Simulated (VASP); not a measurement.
# SrCo2P2: cell size against the level of theory, part 2 of 9

How close do the usual functionals, with and without dispersion, come to the cell of SrCo2P2? The start is a cell from a database of measured crystal structures.

VASP 6.6.1, plane waves and PAW; the level of theory is named at each step.

Still holding for the runs below: The k-mesh is coarse for a metal. A U on the itinerant d states of such a compound is hard to justify; it moves the bands at the Fermi level and favours large moments.

So far. Step 2 (Magnetic order: ferromagnetic): The run ends ferromagnetic with a largest moment of 0.60 μB, and the mesh shows no gap.

### Step 3. Magnetic order: antiferromagnetic within the cell

This step: LDA, DFT+U (Co d 4 eV), spin-polarised from an antiferromagnetic start; plane waves and PAW (Sr_sv, Co, P) (VASP 6.6.1).

Next, a pattern with opposite moments.

INCAR

```
SYSTEM = SrCo2P2
PREC = Accurate
ENCUT = 400
EDIFF = 1E-06
NELM = 100
ISMEAR = -1
SIGMA = 0.05
LREAL = .FALSE.
ALGO = Normal
GGA = CA
NBANDS = 27
ISPIN = 2
MAGMOM = 0 2 -2 0 0
LDAU = .TRUE.
LDAUTYPE = 2
LDAUL = -1 2 -1
LDAUU = 0 4 0
LDAUJ = 0 0 0
LDAUPRINT = 1
LASPH = .TRUE.
LMAXMIX = 4
LORBIT = 11
LWAVE = .FALSE.
LCHARG = .FALSE.
KPAR = 8
ISIF = 2
```

POSCAR

```
SrCo2P2
1.0
    0.0000000000     -3.7940000000      0.0000000000
   -3.7940000000      0.0000000000      0.0000000000
    1.8970000000     -1.8970000000     -5.8050000000
Sr Co P
1 2 2
Direct
    0.0000000000      0.0000000000      0.0000000000
    0.7500000000      0.7500000000      0.5000000000
    0.2500000000      0.2500000000      0.5000000000
    0.3525000000      0.6475000000      0.2950000000
    0.6475000000      0.3525000000      0.7050000000
```

KPOINTS

```
Automatic mesh
0
Gamma
6 6 6
0 0 0
```

PAW data sets: Sr_sv, Co and P (PBE family, release 64).

The run is started by

```console
$ mpirun -np 8 vasp_std
```

Output:

```text
[banner, memory and clock lines left out]
running    8 mpi-ranks, on    1 nodes
 distrk:  each k-point on    1 cores,    8 groups
 distr:  one band on    1 cores,    1 groups

 POSCAR found type information on POSCAR SrCoP
 POSCAR found :  3 types and       5 ions
 [... a notice as in an earlier step ...]

 [... a notice as in an earlier step ...]

 LDA part: xc-table for (Slater(with rela. corr.)+CA(PZ))
 , standard interpolation
 POSCAR, INCAR and KPOINTS ok, starting setup
 FFT: planning ... GRIDC
 FFT: planning ... GRID_SOFT
 FFT: planning ... GRID
 WAVECAR not read
 entering main loop
       N       E                     dE             d eps       ncg     rms          rms(c)
DAV:   1     0.250103999080E+03    0.25010E+03   -0.14617E+04  3240   0.122E+03
DAV:   2    -0.895889579753E+01   -0.25906E+03   -0.24921E+03  3261   0.301E+02
DAV:   3    -0.296649437705E+02   -0.20706E+02   -0.20266E+02  4026   0.984E+01
DAV:   4    -0.305297219565E+02   -0.86478E+00   -0.85874E+00  5303   0.184E+01
DAV:   5    -0.305563106787E+02   -0.26589E-01   -0.26568E-01  4674   0.271E+00    0.291E+01
DAV:   6    -0.382436324534E+02   -0.76873E+01   -0.86496E+01  3840   0.125E+02    0.321E+01
DAV:   7    -0.274723640236E+02    0.10771E+02   -0.38906E+01  3975   0.970E+01    0.961E+00
DAV:   8    -0.280341334709E+02   -0.56177E+00   -0.52999E+00  4623   0.141E+01    0.791E+00
DAV:   9    -0.278631385857E+02    0.17099E+00   -0.65865E-01  4916   0.961E+00    0.334E+00
DAV:  10    -0.278696962945E+02   -0.65577E-02   -0.87167E-02  5095   0.274E+00    0.180E+00
DAV:  11    -0.278934839275E+02   -0.23788E-01   -0.10689E-01  5631   0.377E+00    0.542E-01
DAV:  12    -0.278955765422E+02   -0.20926E-02   -0.13626E-02  4889   0.115E+00    0.347E-01
DAV:  13    -0.278976988456E+02   -0.21223E-02   -0.44269E-03  5776   0.809E-01    0.242E-01
DAV:  14    -0.278995279889E+02   -0.18291E-02   -0.29519E-02  5315   0.217E+00    0.151E-01
DAV:  15    -0.278999621629E+02   -0.43417E-03   -0.29688E-03  4738   0.571E-01    0.537E-02
DAV:  16    -0.278999777587E+02   -0.15596E-04   -0.33998E-04  5744   0.207E-01    0.211E-02
DAV:  17    -0.278999951294E+02   -0.17371E-04   -0.52602E-05  4383   0.709E-02    0.138E-02
DAV:  18    -0.278999983034E+02   -0.31740E-05   -0.12163E-05  4446   0.233E-02    0.575E-03
DAV:  19    -0.278999996084E+02   -0.13050E-05   -0.25765E-06  2529   0.142E-02    0.390E-03
DAV:  20    -0.278999999809E+02   -0.37245E-06   -0.11380E-06  2115   0.100E-02
   1 F= -.27900000E+02 E0= -.27888185E+02  d E =-.236299E-01  mag=     0.0000
```

The job ended after 37 s (8 MPI ranks of Intel Xeon Platinum 8259CL at 2.50GHz (Skylake/Cascade Lake), shared host; peak memory 1.9 GiB).

OUTCAR, selected parts (step 3):

```text
The static configuration has the point symmetry D_4h.

 Found     30 irreducible k-points:

   k-points           NKPTS =     30   k-points in BZ     NKDIM =     30   number of bands    NBANDS=     27

   NELECT =      38.0000    total number of electrons

atom =   2  type =  2  l = 2

 onsite density matrix

spin component  1

  0.8462 -0.0000 -0.0000 -0.0000 -0.0000
 -0.0000  0.8741  0.0000 -0.0000 -0.0000
 -0.0000  0.0000  0.8546 -0.0000 -0.0000
 -0.0000 -0.0000 -0.0000  0.8741  0.0000
 -0.0000 -0.0000 -0.0000  0.0000  0.8713

spin component  2

  0.2756  0.0000  0.0000  0.0000  0.0000
  0.0000  0.7419 -0.0000 -0.0000  0.0000
  0.0000 -0.0000  0.7302  0.0000  0.0000
  0.0000 -0.0000  0.0000  0.7419 -0.0000
  0.0000  0.0000  0.0000 -0.0000  0.8055

 occupancies and eigenvectors

  o =  0.2756  v =  0.0000  0.0000  0.0000  0.0000  0.0000  1.0000  0.0000  0.0000  0.0000  0.0000      0.0000  0.0000  0.0000  0.0000  0.0000  0.0000  0.0000  0.0000  0.0000  0.0000
  o =  0.7302  v =  0.0000  0.0000  0.0000  0.0000  0.0000  0.0000  0.0000  1.0000 -0.0000 -0.0000      0.0000  0.0000  0.0000  0.0000  0.0000  0.0000  0.0000  0.0000  0.0000  0.0000
  o =  0.7419  v =  0.0000  0.0000  0.0000  0.0000  0.0000  0.0000 -0.5083  0.0000 -0.8612 -0.0000      0.0000  0.0000  0.0000  0.0000  0.0000  0.0000  0.0000  0.0000  0.0000  0.0000
  o =  0.7419  v =  0.0000  0.0000  0.0000  0.0000  0.0000  0.0000 -0.8612  0.0000  0.5083 -0.0000      0.0000  0.0000  0.0000  0.0000  0.0000  0.0000  0.0000  0.0000  0.0000  0.0000
  o =  0.8055  v =  0.0000  0.0000  0.0000  0.0000  0.0000  0.0000 -0.0000  0.0000  0.0000  1.0000      0.0000  0.0000  0.0000  0.0000  0.0000  0.0000  0.0000  0.0000  0.0000  0.0000
  o =  0.8462  v =  1.0000  0.0000  0.0000  0.0000  0.0000  0.0000  0.0000  0.0000  0.0000  0.0000      0.0000  0.0000  0.0000  0.0000  0.0000  0.0000  0.0000  0.0000  0.0000  0.0000
  o =  0.8546  v =  0.0000 -0.0000 -1.0000 -0.0000  0.0000  0.0000  0.0000  0.0000  0.0000  0.0000      0.0000  0.0000  0.0000  0.0000  0.0000  0.0000  0.0000  0.0000  0.0000  0.0000
  o =  0.8713  v =  0.0000  0.0000  0.0000  0.0000  1.0000  0.0000  0.0000  0.0000  0.0000  0.0000      0.0000  0.0000  0.0000  0.0000  0.0000  0.0000  0.0000  0.0000  0.0000  0.0000
  o =  0.8741  v =  0.0000 -0.9175  0.0000 -0.3977  0.0000  0.0000  0.0000  0.0000  0.0000  0.0000      0.0000  0.0000  0.0000  0.0000  0.0000  0.0000  0.0000  0.0000  0.0000  0.0000
  o =  0.8741  v =  0.0000  0.3977 -0.0000 -0.9175 -0.0000  0.0000  0.0000  0.0000  0.0000  0.0000      0.0000  0.0000  0.0000  0.0000  0.0000  0.0000  0.0000  0.0000  0.0000  0.0000

atom =   3  type =  2  l = 2

 onsite density matrix

spin component  1

  0.2756  0.0000  0.0000 -0.0000 -0.0000
  0.0000  0.7419  0.0000 -0.0000 -0.0000
  0.0000  0.0000  0.7302  0.0000  0.0000
 -0.0000 -0.0000  0.0000  0.7419 -0.0000
 -0.0000 -0.0000  0.0000 -0.0000  0.8055

spin component  2

  0.8462 -0.0000 -0.0000  0.0000  0.0000
 -0.0000  0.8741  0.0000 -0.0000  0.0000
 -0.0000  0.0000  0.8546  0.0000  0.0000
  0.0000 -0.0000  0.0000  0.8741  0.0000
  0.0000  0.0000  0.0000  0.0000  0.8713

 occupancies and eigenvectors

  o =  0.2756  v =  1.0000  0.0000  0.0000  0.0000  0.0000  0.0000  0.0000  0.0000  0.0000  0.0000      0.0000  0.0000  0.0000  0.0000  0.0000  0.0000  0.0000  0.0000  0.0000  0.0000
  o =  0.7302  v =  0.0000  0.0000 -1.0000  0.0000 -0.0000  0.0000  0.0000  0.0000  0.0000  0.0000      0.0000  0.0000  0.0000  0.0000  0.0000  0.0000  0.0000  0.0000  0.0000  0.0000
  o =  0.7419  v =  0.0000  0.1076  0.0000  0.9942  0.0000  0.0000  0.0000  0.0000  0.0000  0.0000      0.0000  0.0000  0.0000  0.0000  0.0000  0.0000  0.0000  0.0000  0.0000  0.0000
  o =  0.7419  v =  0.0000  0.9942 -0.0000 -0.1076  0.0000  0.0000  0.0000  0.0000  0.0000  0.0000      0.0000  0.0000  0.0000  0.0000  0.0000  0.0000  0.0000  0.0000  0.0000  0.0000
  o =  0.8055  v =  0.0000  0.0000  0.0000  0.0000 -1.0000  0.0000  0.0000  0.0000  0.0000  0.0000      0.0000  0.0000  0.0000  0.0000  0.0000  0.0000  0.0000  0.0000  0.0000  0.0000
  o =  0.8462  v =  0.0000  0.0000  0.0000  0.0000  0.0000  1.0000  0.0000  0.0000  0.0000  0.0000      0.0000  0.0000  0.0000  0.0000  0.0000  0.0000  0.0000  0.0000  0.0000  0.0000
  o =  0.8546  v =  0.0000  0.0000  0.0000  0.0000  0.0000  0.0000 -0.0000  1.0000 -0.0000 -0.0000      0.0000  0.0000  0.0000  0.0000  0.0000  0.0000  0.0000  0.0000  0.0000  0.0000
  o =  0.8713  v =  0.0000  0.0000  0.0000  0.0000  0.0000  0.0000  0.0000  0.0000 -0.0000  1.0000      0.0000  0.0000  0.0000  0.0000  0.0000  0.0000  0.0000  0.0000  0.0000  0.0000
  o =  0.8741  v =  0.0000  0.0000  0.0000  0.0000  0.0000  0.0000 -0.0781  0.0000  0.9969  0.0000      0.0000  0.0000  0.0000  0.0000  0.0000  0.0000  0.0000  0.0000  0.0000  0.0000
  o =  0.8741  v =  0.0000  0.0000  0.0000  0.0000  0.0000  0.0000 -0.9969 -0.0000 -0.0781  0.0000      0.0000  0.0000  0.0000  0.0000  0.0000  0.0000  0.0000  0.0000  0.0000  0.0000

 E-fermi :   6.7219

 spin component 1
 k-point     1 :       0.0000    0.0000    0.0000
  band No.  band energies     occupation
    ...
     14       4.4932      1.00000
     15       4.9150      1.00000
     16       5.5174      1.00000
     17       5.7588      1.00000
     18       5.7588      1.00000
     19       7.3233      0.00001
     20       7.5760      0.00000
     21       8.7884      0.00000
     22       8.7884      0.00000
     23       9.5190      0.00000
    ...

 k-point     2 :       0.1667    0.0000    0.0000
  band No.  band energies     occupation
    ...
     14       4.4672      1.00000
     15       4.7356      1.00000
     16       5.2941      1.00000
     17       5.6159      1.00000
     18       5.6779      1.00000
     19       7.0471      0.00150
     20       7.4011      0.00000
     21       8.4998      0.00000
     22       8.8938      0.00000
     23       9.1654      0.00000
    ...

 k-point     3 :       0.3333    0.0000   -0.0000
  band No.  band energies     occupation
    ...
     15       4.3209      1.00000
     16       5.0987      1.00000
     17       5.4505      1.00000
     18       5.4682      1.00000
     19       6.6173      0.89008
     20       7.5687      0.00000
     21       8.2205      0.00000
     22       8.2582      0.00000
     23       9.8151      0.00000
     24      10.6540      0.00000
    ...

 k-point     4 :       0.5000    0.0000   -0.0000
  band No.  band energies     occupation
    ...
     14       4.0044      1.00000
     15       4.1688      1.00000
     16       5.0895      1.00000
     17       5.2336      1.00000
     18       5.3358      1.00000
     19       7.0808      0.00076
     20       7.4228      0.00000
     21       7.5228      0.00000
     22       8.5054      0.00000
     23       9.5986      0.00000
    ...

  Total       -4.8807231     -4.8807231     -5.0659898      0.0000000     -0.0000000      0.0000000
  in kB      -93.5831963    -93.5831963    -97.1355074      0.0000000     -0.0000000      0.0000000
  external PRESSURE =     -94.7673000 kB  Pullay stress =       0.0000000 kB

 POSITION                                       TOTAL-FORCE (eV/Angst)
 -----------------------------------------------------------------------------------
      0.00000      0.00000      0.00000        -0.000000      0.000000      0.000000
     -1.89700     -3.79400     -2.90250         0.000000      0.000000      0.000000
      0.00000     -1.89700     -2.90250        -0.000000     -0.000000      0.000000
     -1.89700     -1.89700     -1.71248         0.000000     -0.000000     -0.916100
      0.00000     -3.79400     -4.09252        -0.000000      0.000000      0.916100
 -----------------------------------------------------------------------------------
    total drift:                               -0.000000     -0.000000     -0.000000

  FREE ENERGIE OF THE ION-ELECTRON SYSTEM (eV)
  ---------------------------------------------------
  free  energy   TOTEN  =       -27.8999999809 eV

  energy  without entropy=      -27.8763700720  energy(sigma->0) =      -27.88818503

 total charge
# of ion       s       p       d       tot
------------------------------------------
    1        2.007   5.714   0.258   7.979
    2        0.437   0.544   7.579   8.560
    3        0.437   0.544   7.579   8.560
    4        1.028   1.438   0.000   2.465
    5        1.028   1.438   0.000   2.465
--------------------------------------------------
tot          4.936   9.679  15.415  30.030

 magnetization (x)
# of ion       s       p       d       tot
------------------------------------------
    1        0.000   0.000   0.000   0.000
    2        0.007   0.034   1.026   1.067
    3       -0.007  -0.034  -1.026  -1.067
    4        0.000   0.000   0.000   0.000
    5        0.000   0.000   0.000   0.000
--------------------------------------------------
tot          0.000   0.000   0.000   0.000

[... 7 parts as in an earlier step ...]

[... 4 further parts left out ...]
```

At this level the cell is under a tension of 9.5 GPa, so at these settings it is away from equilibrium.

This step gave:

```
SCF cycles              : 20
bands                   : 27
free energy (TOTEN)     : -27.90 eV
energy at zero smearing : -27.89 eV
Fermi energy            : 6.722 eV
pressure                : -9.477 GPa
```

Spin moment in the PAW sphere by atom:

```tsv
atom	spin moment in the PAW sphere (μB)
Sr1	0.00
Co2	1.07
Co3	-1.07
P4	0.00
P5	0.00
```

Force by atom:

```tsv
atom	x (eV/Å)	y (eV/Å)	z (eV/Å)	size
Sr1	0.000	0.000	0.000	0.000
Co2	0.000	0.000	0.000	0.000
Co3	0.000	0.000	0.000	0.000
P4	0.000	0.000	-0.916	0.916
P5	0.000	0.000	0.916	0.916
```

The energy lies +3.2 meV an atom from the first pattern. The run ends antiferromagnetic with a largest moment of 1.07 μB, and the mesh shows no gap.

(Continued in part 3 of 9.)

[Lines on the potential files, build, host, timing and source positions are cut from VASP's logs without a mark.]

[Logs are printed without paths, hosts, clocks, repeated set-up lines and the standing remarks that a program may print on its own settings, such as how far it seeks lower states.]

[Hosts, paths, dates, database ids (printed as entryN), source tags and the programs' standing remarks are cut or masked in the printed files.]

[A measured line is paired with the nearest computed mode of its activity, which favours agreement.]

[In band tables of VASP the shares of atoms and orbitals are scaled to a sum of 1 inside the atoms' spheres.]
